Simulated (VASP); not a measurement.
# Sn2Pt (Fm-3m) in VASP: a series of runs

Aim: see how the results for Sn2Pt move with the level of theory and the settings. Levels: PBEsol+D3(BJ), LDA. Tasks: single point.

Everything below comes from runs of VASP 6.6.1. Logs are shortened: lines on timing, memory, paths and dates and some standing lists are left out, and cuts for length are marked.

## Step 1: The cell of the first run

The structure is cubic, space group Fm-3m (No. 225). Conventional cell: a = 6.389 Å, b = 6.389 Å, c = 6.389 Å, α = 90.00°, β = 90.00°, γ = 90.00°. Within 3.6 Å of Sn (site symmetry -43m) lie 4 Pt at 2.77 Å and 6 Sn at 3.19 Å. Pt (site symmetry m-3m) has 8 Sn at 2.77 Å within 3.6 Å.

## Step 2: Single point, PBEsol+D3(BJ)

The input, INCAR:

```
PREC = Accurate ; ENCUT = 500
EDIFF = 1E-6 ; ISMEAR = -1
SIGMA = 0.1 ; LREAL = False
LASPH = True ; NELM = 120
ALGO = Normal ; ISIF = 2
LWAVE = False ; LCHARG = False
GGA = PS ; IVDW = 12
NBANDS = 26 ; GGA_COMPAT = False
```

The input, KPOINTS:

```
regular mesh
0
Gamma
  7 7 7
```

The input, POSCAR:

```
Sn2Pt
1.0
    4.5179408139      0.0000000000      0.0000000000
    2.2589704069      3.9126515176      0.0000000000
    2.2589704069      1.3042171725      3.6888832274
Sn Pt
2 1
Direct
    0.2500000000      0.2500000000      0.2500000000
    0.7500000000      0.7500000000      0.7500000000
    0.0000000000      0.0000000000      0.0000000000
```

Potentials or basis: VASP PAW PBE potentials, release 64 (Sn_d, Pt).

Launch:

```sh
$ cat potpaw_PBE.64/Sn_d/POTCAR potpaw_PBE.64/Pt/POTCAR > POTCAR
$ mpirun -np 1 vasp_std > vasp.out
```

OUTCAR:

```text
PREC = Accurate
   ENCUT = 500
   EDIFF = 1E-6
   ISMEAR = -1
   LREAL = False
   LASPH = True
   NELM = 120
   ISIF = 2
   GGA = PS
   IVDW = 12
 IVDW          = 12

 ion  position               nearest neighbor table
   1  0.250  0.250  0.250-   3 2.77   3 2.77   3 2.77   3 2.77   2 3.19   2 3.19   2 3.19   2 3.19
                             2 3.19   2 3.19
   2  0.750  0.750  0.750-   3 2.77   3 2.77   3 2.77   3 2.77   1 3.19   1 3.19   1 3.19   1 3.19
                             1 3.19   1 3.19
   3  0.000  0.000  0.000-   1 2.77   2 2.77   2 2.77   1 2.77   1 2.77   2 2.77   2 2.77   1 2.77

  LATTYP: Found a face centered cubic cell.
 ALAT       =     6.3893331729

  Lattice vectors:

 A1 = (   4.5179408139,   0.0000000000,   0.0000000000)
 A2 = (   2.2589704069,   3.9126515176,   0.0000000000)
 A3 = (   2.2589704069,   1.3042171725,   3.6888832274)

Analysis of symmetry for initial positions (statically):
=====================================================================
 Subroutine PRICEL returns:
 Original cell was already a primitive cell.

 Routine SETGRP: Setting up the symmetry group for a
 face centered cubic supercell.

 Subroutine GETGRP returns: Found 48 space group operations
 (whereof 48 operations were pure point group operations)
 out of a pool of 48 trial point group operations.

The static configuration has the point symmetry O_h .

Analysis of symmetry for dynamics (positions and initial velocities):
=====================================================================
 Subroutine PRICEL returns:
 Original cell was already a primitive cell.

 Routine SETGRP: Setting up the symmetry group for a
 face centered cubic supercell.

 Subroutine GETGRP returns: Found 48 space group operations
 (whereof 48 operations were pure point group operations)
 out of a pool of 48 trial point group operations.

The dynamic configuration has the point symmetry O_h .

 Subroutine INISYM returns: Found 48 space group operations
 (whereof 48 operations are pure point group operations),
 and found     1 'primitive' translations

----------------------------------------------------------------------------------------

                                     Primitive cell

  volume of cell :      65.2089

  direct lattice vectors                    reciprocal lattice vectors
     4.517940814  0.000000000  0.000000000     0.221339774 -0.127790578 -0.090361584
     2.258970407  3.912651518  0.000000000     0.000000000  0.255581157 -0.090361584
     2.258970407  1.304217173  3.688883227     0.000000000  0.000000000  0.271084753

  length of vectors
     4.517940814  4.517940814  4.517940814     0.271084753  0.271084753  0.271084753

  position of ions in fractional coordinates (direct lattice)
     0.250000000  0.250000000  0.250000000
     0.750000000  0.750000000  0.750000000
     0.000000000  0.000000000  0.000000000

  ion indices of the primitive-cell ions
   primitive index   ion index
                 1           1
                 2           2
                 3           3

----------------------------------------------------------------------------------------

 KPOINTS: regular mesh

Automatic generation of k-mesh.
 Grid dimensions read from file:
 generate k-points for:    7    7    7

 Generating k-lattice:

  Cartesian coordinates                     Fractional coordinates (reciprocal lattice)
     0.031619968 -0.018255797 -0.012908798     0.142857143  0.000000000  0.000000000
     0.000000000  0.036511594 -0.012908798     0.000000000  0.142857143  0.000000000
     0.000000000  0.000000000  0.038726393     0.000000000  0.000000000  0.142857143

  Length of vectors
     0.038726393  0.038726393  0.038726393

  Shift w.r.t. Gamma in fractional coordinates (k-lattice)
     0.000000000  0.000000000  0.000000000

 Subroutine IBZKPT returns following result:
 ===========================================

 Found     20 irreducible k-points:

 Following reciprocal coordinates:
            Coordinates               Weight
  0.000000  0.000000  0.000000      1.000000
  0.142857  0.000000  0.000000      8.000000
  0.285714  0.000000  0.000000      8.000000
  0.428571  0.000000  0.000000      8.000000
  0.142857  0.142857  0.000000      6.000000
  0.285714  0.142857  0.000000     24.000000
[... 12 lines left out ...]
 -0.428571  0.428571  0.142857     24.000000
 -0.285714  0.428571  0.142857     24.000000
   k-points           NKPTS =     20   k-points in BZ     NKDIM =     20   number of bands    NBANDS=     26
   number of dos      NEDOS =    301   number of ions     NIONS =      3
   total plane-waves  NPLWV =  46656
   dimension x,y,z NGX =    36 NGY =   36 NGZ =   36
   dimension x,y,z NGXF=    72 NGYF=   72 NGZF=   72
   ions per type =               2   1
   NGX,Y,Z   is equivalent  to a cutoff of  13.25, 13.25, 13.25 a.u.
   NGXF,Y,Z  is equivalent  to a cutoff of  26.49, 26.49, 26.49 a.u.
 SYSTEM =  unknown system
   PREC   = accura    normal or accurate (medium, high low for compatibility)
   ISTART =      0    job   : 0-new  1-cont  2-samecut
   ICHARG =      2    charge: 1-file 2-atom 10-const
   ISPIN  =      1    spin polarized calculation?
   LNONCOLLINEAR =      F non collinear calculations
   LSORBIT =      F    spin-orbit coupling
   LASPH  =      T    aspherical Exc in radial PAW
   ENCUT  =  500.0 eV  36.75 Ry    6.06 a.u.   8.24  8.24  8.24*2*pi/ulx,y,z
   NELM   =    120;   NELMIN=  2; NELMDL= -5     # of ELM steps
   EDIFF  = 0.1E-05   stopping-criterion for ELM
   LREAL  =      F    real-space projection
   EDIFFG = 0.1E-04   stopping-criterion for IOM
   NSW    =      0    number of steps for IOM
   IBRION =     -1    ionic relax: 0-MD 1-quasi-New 2-CG
   NFREE  =      0    steps in history (QN), initial steepest desc. (CG)
   ISIF   =      2    stress and relaxation
   ISYM   =      2    0-nonsym 1-usesym 2-fastsym
   POTIM  = 0.5000    time-step for ionic-motion
   TEBEG  =    0.0;   TEEND  =   0.0 temperature during run
   PSTRESS=    0.0 pullay stress
   NELECT =      38.0000    total number of electrons
   NUPDOWN=      -1.0000    fix difference up-down
   EMIN   =  10.00;   EMAX   =-10.00  energy-range for DOS
   EFERMI =   0.00;   METHOD = LEGACY
   ISMEAR =    -1;   SIGMA  =   0.10  broadening in eV -4-tet -1-fermi 0-gaus
   EFERMI_NEDOS =   21; number of points for ismear=-14 and -15
   IALGO  =     38    algorithm
   IMIX   =      4    mixing-type and parameters
     AMIX     =   0.40;   BMIX     =  1.00
     AMIX_MAG =   1.60;   BMIX_MAG =  1.00
  volume/ion in A,a.u.               =      21.74       146.68
  Fermi-wavevector in a.u.,A,eV,Ry     =   1.367415  2.584041 25.440515  1.869825
  Thomas-Fermi vector in A             =   2.493470
   LORBIT       =      0    0 simple, 1 ext, 2 COOP (PROOUT), +10 PAW based schemes
   GGA     = PS    functional components
   LHFCALC =     F    Hartree Fock is set to
   AEXX    =    0.0000 exact exchange contribution
   IVDW    =    12    specifies the selected vdW correction
   LEPSILON=     F    determine dielectric tensor
   LRPA    =     F    only Hartree local field effects (RPA)
 non-spin polarized calculation
  energy-cutoff  :      500.00
  volume of cell :       65.21
 maximum number of plane-waves:      1673
 NGX is ok and might be reduce to    36
   NGX = 17   NGY = 17   NGZ = 17

 number of electron      38.0000008 magnetization

 Free energy of the ion-electron system (eV)
  ---------------------------------------------------
  ext. energy  EPLUGINS =         0.00000000
  ---------------------------------------------------
  free energy    TOTEN  =       -16.86177022 eV

  energy without entropy =      -16.82211672  energy(sigma->0) =      -16.84194347

 E-fermi :   9.7541     XC(G=0): -11.3524

 val. band max:        9.6763660165   @ k =  -0.2857   0.1429   0.0000
 cond. band min:       9.7956397050   @ k =   0.1429   0.0000   0.0000
 fundamental gap:      0.1192736885
 Fermi energy:         9.7540526168

 k-point     1 :       0.0000    0.0000    0.0000
  band No.  band energies     occupation
      1     -12.1660      2.00000
      2     -12.1660      2.00000
      3     -12.0579      2.00000
      4     -12.0579      2.00000
      5     -12.0579      2.00000
      6     -11.9026      2.00000
[... 18 lines left out ...]
     25      13.6731      0.00000
     26      13.6731      0.00000

 k-point     2 :       0.1429    0.0000    0.0000
  band No.  band energies     occupation
      1     -12.1471      2.00000
      2     -12.1471      2.00000
      3     -12.0548      2.00000
      4     -12.0498      2.00000
      5     -12.0498      2.00000
      6     -11.9098      2.00000
[... 18 lines left out ...]
     25      14.3169      0.00000
     26      14.3169      0.00000

 k-point     3 :       0.2857    0.0000    0.0000
  band No.  band energies     occupation
      1     -12.0942      2.00000
      2     -12.0942      2.00000
      3     -12.0401      2.00000
      4     -12.0274      2.00000
      5     -12.0274      2.00000
      6     -11.9301      2.00000
[... 18 lines left out ...]
     25      15.8184      0.00000
     26      15.8184      0.00000

 k-point     4 :       0.4286    0.0000    0.0000
  band No.  band energies     occupation
      1     -12.0179      2.00000
      2     -12.0179      2.00000
      3     -12.0102      2.00000
      4     -11.9956      2.00000
      5     -11.9956      2.00000
      6     -11.9607      2.00000
[... 18 lines left out ...]
     25      17.3935      0.00000
     26      17.3935      0.00000

 k-point     5 :       0.1429    0.1429    0.0000
  band No.  band energies     occupation
      1     -12.1623      2.00000
      2     -12.1218      2.00000
      3     -12.0643      2.00000
      4     -12.0429      2.00000
      5     -12.0429      2.00000
      6     -11.9154      2.00000
[... 18 lines left out ...]
     25      15.2741      0.00000
     26      15.2741      0.00000

 k-point     6 :       0.2857    0.1429    0.0000
  band No.  band energies     occupation
      1     -12.1407      2.00000
      2     -12.0672      2.00000
      3     -12.0624      2.00000
      4     -12.0236      2.00000
      5     -12.0229      2.00000
      6     -11.9338      2.00000
[... 311 lines left out ...]
 k-point    17 :       0.4286    0.2857    0.1429
  band No.  band energies     occupation
      1     -12.1243      2.00000
      2     -12.0603      2.00000
      3     -12.0095      2.00000
      4     -12.0040      2.00000
      5     -11.9932      2.00000
      6     -11.9633      2.00000
[... 18 lines left out ...]
     25      16.7511      0.00000
     26      18.4603      0.00000

 k-point    18 :      -0.4286    0.2857    0.1429
  band No.  band energies     occupation
      1     -12.0833      2.00000
      2     -12.0395      2.00000
      3     -12.0227      2.00000
      4     -12.0002      2.00000
      5     -11.9880      2.00000
      6     -11.9636      2.00000
[... 18 lines left out ...]
     25      16.6893      0.00000
     26      18.4723      0.00000

 k-point    19 :      -0.4286    0.4286    0.1429
  band No.  band energies     occupation
      1     -12.1172      2.00000
      2     -12.0689      2.00000
      3     -12.0381      2.00000
      4     -11.9892      2.00000
      5     -11.9801      2.00000
      6     -11.9682      2.00000
[... 18 lines left out ...]
     25      17.3113      0.00000
     26      19.4276      0.00000

 k-point    20 :      -0.2857    0.4286    0.1429
  band No.  band energies     occupation
      1     -12.0787      2.00000
      2     -12.0682      2.00000
      3     -12.0437      2.00000
      4     -12.0147      2.00000
      5     -11.9778      2.00000
      6     -11.9707      2.00000
[... 18 lines left out ...]
     25      17.5341      0.00000
     26      19.3961      0.00000

------------------------ aborting loop because EDIFF is reached ----------------------------------------

 Edisp (eV)   -1.50270

 E8    (eV) :    -1.0505

  FORCE on cell =-STRESS in cart. coord.  units (eV):
  Direction    XX          YY          ZZ          XY          YZ          ZX
  --------------------------------------------------------------------------------------
  -------------------------------------------------------------------------------------
  Total      -0.02112    -0.02112    -0.02112     0.00000     0.00000     0.00000
  in kB      -0.51891    -0.51891    -0.51891     0.00000     0.00000     0.00000
  external pressure =       -0.52 kB  Pullay stress =        0.00 kB

 VOLUME and BASIS-vectors are now :
 -----------------------------------------------------------------------------
  energy-cutoff  :      500.00
  volume of cell :       65.21
      direct lattice vectors                 reciprocal lattice vectors
     4.517940814  0.000000000  0.000000000     0.221339774 -0.127790578 -0.090361584
     2.258970407  3.912651518  0.000000000     0.000000000  0.255581157 -0.090361584
     2.258970407  1.304217173  3.688883227     0.000000000  0.000000000  0.271084753

 POSITION                                       TOTAL-FORCE (eV/Angst)
 -----------------------------------------------------------------------------------
      2.25897      1.30422      0.92222        -0.000000     -0.000000     -0.000000
      6.77691      3.91265      2.76666         0.000000      0.000000      0.000000
      0.00000      0.00000      0.00000        -0.000000      0.000000     -0.000000
 -----------------------------------------------------------------------------------
    total drift:                                0.000000      0.000000      0.000000

  FREE ENERGIE OF THE ION-ELECTRON SYSTEM (eV)
  ---------------------------------------------------
  free  energy   TOTEN  =       -18.3644733378 eV

  energy  without entropy=      -18.3248198319  energy(sigma->0) =      -18.34464658
```

It used 31 s of CPU time on 1 thread of Intel(R) Xeon(R) Platinum 8488C (Sapphire Rapids), on a shared host.

What came out:

* Free energy: -18.3645 eV
* Pressure: -0.1 GPa
* Band gap on the k mesh: zero (bands 19 and 20 overlap by 3.44 eV)
* Dispersion energy per atom: -0.501 eV

Caveat: the PAW data sets were made with another functional, which shifts forces and pressure a little; spin-orbit coupling is left out, which moves the levels of the heavy elements.

(Part 1 of 2 ends here.)
